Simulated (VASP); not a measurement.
# B16P15 (a cell with a defect) in VASP: further runs

Runs on B16P15 (a cell with a defect). Level: PBE. Tasks: electric field gradients.

Program: VASP 6.6.1. These are calculated values, not measurements. Logs are shortened: lines on timing, memory, paths and dates and some standing lists are left out, and cuts for length are marked.

## Step 1: The cell of the first run

The cell holds a defect, 31 atoms: a = 7.878 Å, b = 7.878 Å, c = 7.878 Å, α = 109.47°, β = 109.47°, γ = 109.47°.

## Step 2: Electric field gradients, PBE, collinear spin

Contents of INCAR:

```
SYSTEM = B16P15
PREC = Accurate
ENCUT = 420
EDIFF = 1E-8
ISMEAR = -1
SIGMA = 0.01
LREAL = .FALSE.
LASPH = .TRUE.
NELM = 200
ALGO = Normal
ISIF = 2
LWAVE = .FALSE.
LCHARG = .FALSE.
ISPIN = 2
MAGMOM = 0.01 0.01 0.01 0.01 0.01 0.1 0.01 0.01 0.01 0.01 0.1 0.1 0.01 0.01 0.1 0.01 0 0 0 0 0 0 0 0 0 0 0 0 0 0 0
LORBIT = 11
NUPDOWN = 1.0
GGA = PE
LEFG = .TRUE.
NBANDS = 86
GGA_COMPAT = .FALSE.
```

Contents of KPOINTS:

```
Automatic mesh
0
Gamma
  1 1 1
  0.25 0.25 0.25
```

Contents of POSCAR:

```
B16P15
1.0
   -4.5480984036      4.5480984036     -4.5480984036
    4.5480984036      4.5480984036      4.5480984036
    4.5480984036     -4.5480984036     -4.5480984036
B P
16 15
Direct
    0.0000000000      0.0000000000      0.0000000000
    0.0000000000      0.2500000000      0.7500000000
    0.0000000000      0.5000000000      0.5000000000
    0.0000000000      0.7500000000      0.2500000000
    0.2500000000      0.0000000000      0.7500000000
    0.2500000000      0.2500000000      0.5000000000
    0.2500000000      0.5000000000      0.2500000000
    0.2500000000      0.7500000000      0.0000000000
    0.5000000000      0.0000000000      0.5000000000
    0.5000000000      0.2500000000      0.2500000000
    0.5000000000      0.5000000000      0.0000000000
    0.5000000000      0.7500000000      0.7500000000
    0.7500000000      0.0000000000      0.2500000000
    0.7500000000      0.2500000000      0.0000000000
    0.7500000000      0.5000000000      0.7500000000
    0.7500000000      0.7500000000      0.5000000000
    0.0000000000      0.0000000000      0.7500000000
    0.0000000000      0.2500000000      0.5000000000
    0.0000000000      0.5000000000      0.2500000000
    0.0000000000      0.7500000000      0.0000000000
    0.2500000000      0.0000000000      0.5000000000
    0.2500000000      0.2500000000      0.2500000000
    0.2500000000      0.5000000000      0.0000000000
    0.2500000000      0.7500000000      0.7500000000
    0.5000000000      0.0000000000      0.2500000000
    0.5000000000      0.2500000000      0.0000000000
    0.5000000000      0.7500000000      0.5000000000
    0.7500000000      0.0000000000      0.0000000000
    0.7500000000      0.2500000000      0.7500000000
    0.7500000000      0.5000000000      0.5000000000
    0.7500000000      0.7500000000      0.2500000000
```

Potentials or basis: VASP PAW PBE potentials, release 64 (B, P).

Run with:

```
cat potpaw_PBE.64/B/POTCAR potpaw_PBE.64/P/POTCAR > POTCAR
mpirun -np 1 vasp_std > vasp.out
```

OUTCAR:

```text
SYSTEM = B16P15
   PREC = Accurate
   ENCUT = 420
   EDIFF = 1E-8
   ISMEAR = -1
   LREAL = .FALSE.
   LASPH = .TRUE.
   NELM = 200
   ISIF = 2
   ISPIN = 2
   LORBIT = 11
   NUPDOWN = 1.0
   GGA = PE

 ion  position               nearest neighbor table
   1  0.000  0.000  0.000-  17 1.97  20 1.97  22 1.97  28 1.97
   2  0.000  0.250  0.750-  17 1.97  18 1.97  23 1.97  29 1.97
   3  0.000  0.500  0.500-  18 1.97  19 1.97  24 1.97  30 1.97
   4  0.000  0.750  0.250-  19 1.97  20 1.97  21 1.97  31 1.97
   5  0.250  0.000  0.750-  17 1.97  21 1.97  24 1.97  26 1.97
   6  0.250  0.250  0.500-  18 1.97  21 1.97  22 1.97
   7  0.250  0.500  0.250-  19 1.97  22 1.97  23 1.97  27 1.97
   8  0.250  0.750  0.000-  20 1.97  23 1.97  24 1.97  25 1.97
   9  0.500  0.000  0.500-  21 1.97  25 1.97  27 1.97  29 1.97
  10  0.500  0.250  0.250-  22 1.97  25 1.97  26 1.97  30 1.97
  11  0.500  0.500  0.000-  23 1.97  26 1.97  31 1.97
  12  0.500  0.750  0.750-  24 1.97  27 1.97  28 1.97
  13  0.750  0.000  0.250-  18 1.97  25 1.97  28 1.97  31 1.97
  14  0.750  0.250  0.000-  19 1.97  26 1.97  28 1.97  29 1.97
  15  0.750  0.500  0.750-  20 1.97  29 1.97  30 1.97
  16  0.750  0.750  0.500-  17 1.97  27 1.97  30 1.97  31 1.97
  17  0.000  0.000  0.750-   1 1.97   2 1.97   5 1.97  16 1.97
  18  0.000  0.250  0.500-   2 1.97   3 1.97   6 1.97  13 1.97
  19  0.000  0.500  0.250-   3 1.97   4 1.97   7 1.97  14 1.97
  20  0.000  0.750  0.000-   1 1.97   4 1.97   8 1.97  15 1.97
  21  0.250  0.000  0.500-   4 1.97   5 1.97   6 1.97   9 1.97
[... 8 lines left out ...]
  30  0.750  0.500  0.500-   3 1.97  10 1.97  15 1.97  16 1.97
  31  0.750  0.750  0.250-   4 1.97  11 1.97  13 1.97  16 1.97

  LATTYP: Found a body centered cubic cell.
 ALAT       =     9.0961968072

  Lattice vectors:

 A1 = (  -4.5480984036,   4.5480984036,  -4.5480984036)
 A2 = (   4.5480984036,   4.5480984036,   4.5480984036)
 A3 = (   4.5480984036,  -4.5480984036,  -4.5480984036)

Analysis of symmetry for initial positions (statically):
=====================================================================
 Subroutine PRICEL returns:
 Original cell was already a primitive cell.

 Routine SETGRP: Setting up the symmetry group for a
 body centered cubic supercell.

 Subroutine GETGRP returns: Found 24 space group operations
 (whereof  2 operations were pure point group operations)
 out of a pool of 48 trial point group operations.

The static configuration has the point symmetry C_1h.
 The point group associated with its full space group is T_d .

Analysis of symmetry for dynamics (positions and initial velocities):
=====================================================================
 Subroutine PRICEL returns:
 Original cell was already a primitive cell.

 Routine SETGRP: Setting up the symmetry group for a
 body centered cubic supercell.

 Subroutine GETGRP returns: Found 24 space group operations
 (whereof  2 operations were pure point group operations)
 out of a pool of 48 trial point group operations.

The dynamic configuration has the point symmetry C_1h.
 The point group associated with its full space group is T_d .

Analysis of structural, dynamic, and magnetic symmetry:
=====================================================================
 Subroutine PRICEL returns:
 Original cell was already a primitive cell.

 Routine SETGRP: Setting up the symmetry group for a
 body centered cubic supercell.

 Subroutine GETGRP returns: Found 24 space group operations
 (whereof  2 operations were pure point group operations)
 out of a pool of 48 trial point group operations.

The overall configuration has the point symmetry C_1h.
 The point group associated with its full space group is T_d .

 Subroutine INISYM returns: Found 24 space group operations
 (whereof  2 operations are pure point group operations),
 and found     1 'primitive' translations

----------------------------------------------------------------------------------------

                                     Primitive cell

  volume of cell :     376.3133

  direct lattice vectors                    reciprocal lattice vectors
    -4.548098404  4.548098404 -4.548098404     0.000000000  0.109936056 -0.109936056
     4.548098404  4.548098404  4.548098404     0.109936056  0.109936056  0.000000000
     4.548098404 -4.548098404 -4.548098404     0.109936056  0.000000000 -0.109936056

  length of vectors
     7.877537513  7.877537513  7.877537513     0.155473061  0.155473061  0.155473061

  position of ions in fractional coordinates (direct lattice)
[... 150 lines left out ...]

 number of electron     122.9999986 magnetization       0.9999989

 Free energy of the ion-electron system (eV)
  ---------------------------------------------------
  ext. energy  EPLUGINS =         0.00000000
  ---------------------------------------------------
  free energy    TOTEN  =      -193.86635631 eV

  energy without entropy =     -193.84726089  energy(sigma->0) =     -193.85680860

 E-fermi :   6.0027     XC(G=0): -10.6858

 val. band max:        5.7366551747   @ k =   0.2500   0.2500   0.2500
 cond. band min:       8.0047613359   @ k =   0.2500   0.2500   0.2500
 fundamental gap:      2.2681061612
 Fermi energy:         7.9978299431

 spin component 1

 k-point     1 :       0.2500    0.2500    0.2500
  band No.  band energies     occupation
      1      -7.4647      1.00000
      2      -7.4647      1.00000
      3      -7.4647      1.00000
      4      -6.9709      1.00000
      5      -4.8941      1.00000
      6      -4.8941      1.00000
[... 65 lines left out ...]
     72       9.6903      0.00000
     73       9.8417      0.00000
 Fermi energy:         6.0027015275

 spin component 2

 k-point     1 :       0.2500    0.2500    0.2500
  band No.  band energies     occupation
      1      -7.4472      1.00000
      2      -7.4472      1.00000
      3      -7.4472      1.00000
      4      -6.9385      1.00000
      5      -4.8780      1.00000
      6      -4.8780      1.00000
[... 65 lines left out ...]
     72       9.7289      0.00000
     73       9.8666      0.00000
 [bands above 73 left out]

------------------------ aborting loop because EDIFF is reached ----------------------------------------

  FORCE on cell =-STRESS in cart. coord.  units (eV):
  Direction    XX          YY          ZZ          XY          YZ          ZX
  --------------------------------------------------------------------------------------
  -------------------------------------------------------------------------------------
  Total       -4.4675728     -4.4675728     -4.4675728     -0.0000000      0.0000000      0.0000000
  in kB      -19.0209705    -19.0209705    -19.0209705     -0.0000000      0.0000000      0.0000000
  external PRESSURE =     -19.0209705 kB  Pullay stress =       0.0000000 kB

 VOLUME and BASIS-vectors are now :
 -----------------------------------------------------------------------------
  energy-cutoff  :      420.00
  volume of cell :      376.31
      direct lattice vectors                 reciprocal lattice vectors
    -4.548098404  4.548098404 -4.548098404     0.000000000  0.109936056 -0.109936056
     4.548098404  4.548098404  4.548098404     0.109936056  0.109936056  0.000000000
     4.548098404 -4.548098404 -4.548098404     0.109936056  0.000000000 -0.109936056

 POSITION                                       TOTAL-FORCE (eV/Angst)
 -----------------------------------------------------------------------------------
      0.00000      0.00000      0.00000        -0.002462     -0.106187      0.002462
      4.54810     -2.27405     -2.27405        -0.002462      0.106187     -0.002462
      4.54810      0.00000      0.00000        -0.002462      0.002462     -0.106187
      4.54810      2.27405      2.27405        -0.002462     -0.002462      0.106187
      2.27405     -2.27405     -4.54810         0.002462      0.106187      0.002462
      2.27405      0.00000     -2.27405        -0.682382     -0.682382      0.682382
[... 23 lines left out ...]
      1.13702      3.41107     -3.41107         0.489799     -0.489799      0.219830
      1.13702      5.68512     -1.13702        -0.489799      0.219830      0.489799
 -----------------------------------------------------------------------------------
    total drift:                               -0.000014     -0.000014      0.000014

  FREE ENERGIE OF THE ION-ELECTRON SYSTEM (eV)
  ---------------------------------------------------
  free  energy   TOTEN  =      -193.8663563104 eV

  energy  without entropy=     -193.8472608854  energy(sigma->0) =     -193.85680860

 Electric field gradients (V/A^2)
---------------------------------------------------------------------
 ion       V_xx      V_yy      V_zz      V_xy      V_xz      V_yz
---------------------------------------------------------------------
   1       0.757    -1.515     0.757     0.727    -1.730    -0.727
   2       0.757    -1.515     0.757    -0.727     1.730    -0.727
   3       0.757     0.757    -1.515    -1.730     0.727    -0.727
   4       0.757     0.757    -1.515     1.730    -0.727    -0.727
   5       0.757    -1.515     0.757     0.727     1.730     0.727
   6      -0.000     0.000     0.000     8.896    -8.896    -8.896
[... 23 lines left out ...]
  30       3.113     3.113    -6.226    -6.786     1.169    -1.168
  31       3.113    -6.226     3.113    -1.169    -6.785     1.169
---------------------------------------------------------------------

 Electric field gradients after diagonalization (V/A^2)
 (convention: |V_zz| > |V_xx| > |V_yy|)
----------------------------------------------------------------------
 ion       V_xx      V_yy      V_zz     asymmetry (V_yy - V_xx)/ V_zz
----------------------------------------------------------------------
   1      -1.763    -0.973     2.736       0.289
   2      -1.763    -0.973     2.736       0.289
   3      -1.763    -0.973     2.736       0.289
   4      -1.763    -0.973     2.736       0.289
   5      -1.763    -0.973     2.736       0.289
   6      -8.896    -8.896    17.791       0.000
[... 23 lines left out ...]
  30      -6.394    -3.673    10.067       0.270
  31      -6.394    -3.672    10.066       0.270
----------------------------------------------------------------------

           NMR quadrupolar parameters

 Cq : quadrupolar parameter    Cq=e*Q*V_zz/h
 eta: asymmetry parameters     (V_yy - V_xx)/ V_zz
 Q  : nuclear electric quadrupole moment in mb (millibarn)
----------------------------------------------------------------------
 ion       Cq(MHz)       eta       Q (mb)
----------------------------------------------------------------------
   1       0.007       0.289       1.000
   2       0.007       0.289       1.000
   3       0.007       0.289       1.000
   4       0.007       0.289       1.000
   5       0.007       0.289       1.000
   6       0.043       0.000       1.000
[... 23 lines left out ...]
  30       0.024       0.270       1.000
  31       0.024       0.270       1.000
----------------------------------------------------------------------

 total charge

# of ion       s       p       d       tot
------------------------------------------
    1        0.660   1.271   0.000   1.931
    2        0.660   1.271   0.000   1.931
    3        0.660   1.271   0.000   1.931
    4        0.660   1.271   0.000   1.931
    5        0.660   1.271   0.000   1.931
    6        0.669   1.103   0.000   1.772
[... 23 lines left out ...]
   30        0.985   1.578   0.000   2.563
   31        0.985   1.578   0.000   2.563
--------------------------------------------------
tot         25.378  43.336   0.000  68.714

 magnetization (x)

# of ion       s       p       d       tot
------------------------------------------
    1        0.002   0.007   0.000   0.009
    2        0.002   0.007   0.000   0.009
    3        0.002   0.007   0.000   0.009
    4        0.002   0.007   0.000   0.009
    5        0.002   0.007   0.000   0.009
    6        0.021   0.081   0.000   0.102
[... 23 lines left out ...]
   30       -0.000  -0.002   0.000  -0.003
   31       -0.000  -0.002   0.000  -0.003
--------------------------------------------------
tot          0.101   0.399   0.000   0.500
```

Run time: 2.9 min. Hardware: 1 thread of Intel Xeon 8259CL, shared host; peak memory 0.51 GiB.

Results:

- Free energy: -193.8664 eV
- Pressure: -1.9 GPa
- Largest force: 1.182 eV/Å
- Net moment: 1.00 μB per cell
- Site moments: B +0.01, +0.10 (each value once); P +0.01, -0.00 (each value once) μB
- Largest electric field gradient by atom: B +2.7, +17.8 (each value once); P -9.8, +10.1 (each value once) V/Å²
- Valence electrons inside the program's atomic spheres: B 1.93, 1.77 (each value once); P 2.56

Forces on the atoms (eV/Å):
```
B   -0.002 -0.106  0.002
B   -0.002  0.106 -0.002
B   -0.002  0.002 -0.106
B   -0.002 -0.002  0.106
B    0.002  0.106  0.002
B   -0.682 -0.682  0.682
B    0.002 -0.002 -0.106
B   -0.106  0.002 -0.002
B    0.106  0.002  0.002
B    0.106 -0.002 -0.002
B    0.682 -0.682 -0.682
B    0.682  0.682  0.682
B   -0.106 -0.002  0.002
B    0.002  0.002  0.106
B   -0.682  0.682 -0.682
B    0.002 -0.106 -0.002
P    0.000  0.000  0.000
P    0.220  0.490 -0.490
P    0.000  0.000  0.000
P    0.220 -0.490  0.490
P    0.490  0.490 -0.220
P    0.490  0.220 -0.490
P   -0.490  0.490  0.220
P   -0.490 -0.220 -0.490
P    0.000  0.000  0.000
P   -0.220  0.490  0.490
P   -0.220 -0.490 -0.490
P   -0.490 -0.490 -0.220
P    0.490 -0.220  0.490
P    0.490 -0.490  0.220
P   -0.490  0.220  0.490
```

Electric field gradients, principal values (V/Å²):
```csv
atom,least,middle,greatest (by size)
1 B,-0.973,-1.763,2.736
2 B,-0.973,-1.763,2.736
3 B,-0.973,-1.763,2.736
4 B,-0.973,-1.763,2.736
5 B,-0.973,-1.763,2.736
6 B,-8.896,-8.896,17.791
7 B,-0.973,-1.763,2.736
8 B,-0.973,-1.763,2.736
9 B,-0.973,-1.763,2.736
10 B,-0.973,-1.763,2.736
11 B,-8.895,-8.895,17.791
12 B,-8.895,-8.895,17.791
13 B,-0.973,-1.763,2.736
14 B,-0.973,-1.763,2.736
15 B,-8.895,-8.895,17.791
16 B,-0.973,-1.763,2.736
17 P,4.901,4.901,-9.802
18 P,-3.672,-6.394,10.066
19 P,4.901,4.901,-9.802
20 P,-3.672,-6.394,10.066
21 P,-3.672,-6.394,10.066
22 P,-3.672,-6.394,10.066
23 P,-3.673,-6.394,10.067
24 P,-3.673,-6.394,10.067
25 P,4.901,4.901,-9.802
26 P,-3.673,-6.394,10.067
27 P,-3.673,-6.394,10.067
28 P,-3.672,-6.394,10.066
29 P,-3.673,-6.394,10.067
30 P,-3.673,-6.394,10.067
31 P,-3.672,-6.394,10.066
```

Caveat: the k points lie up to 0.98 Å⁻¹ apart; without QUAD_EFG the Cq values of the log hold for a quadrupole moment of 1 mb, not for the nuclei; the total moment is fixed, so each spin has its own Fermi level.

(Continued in part 2 of 2.)
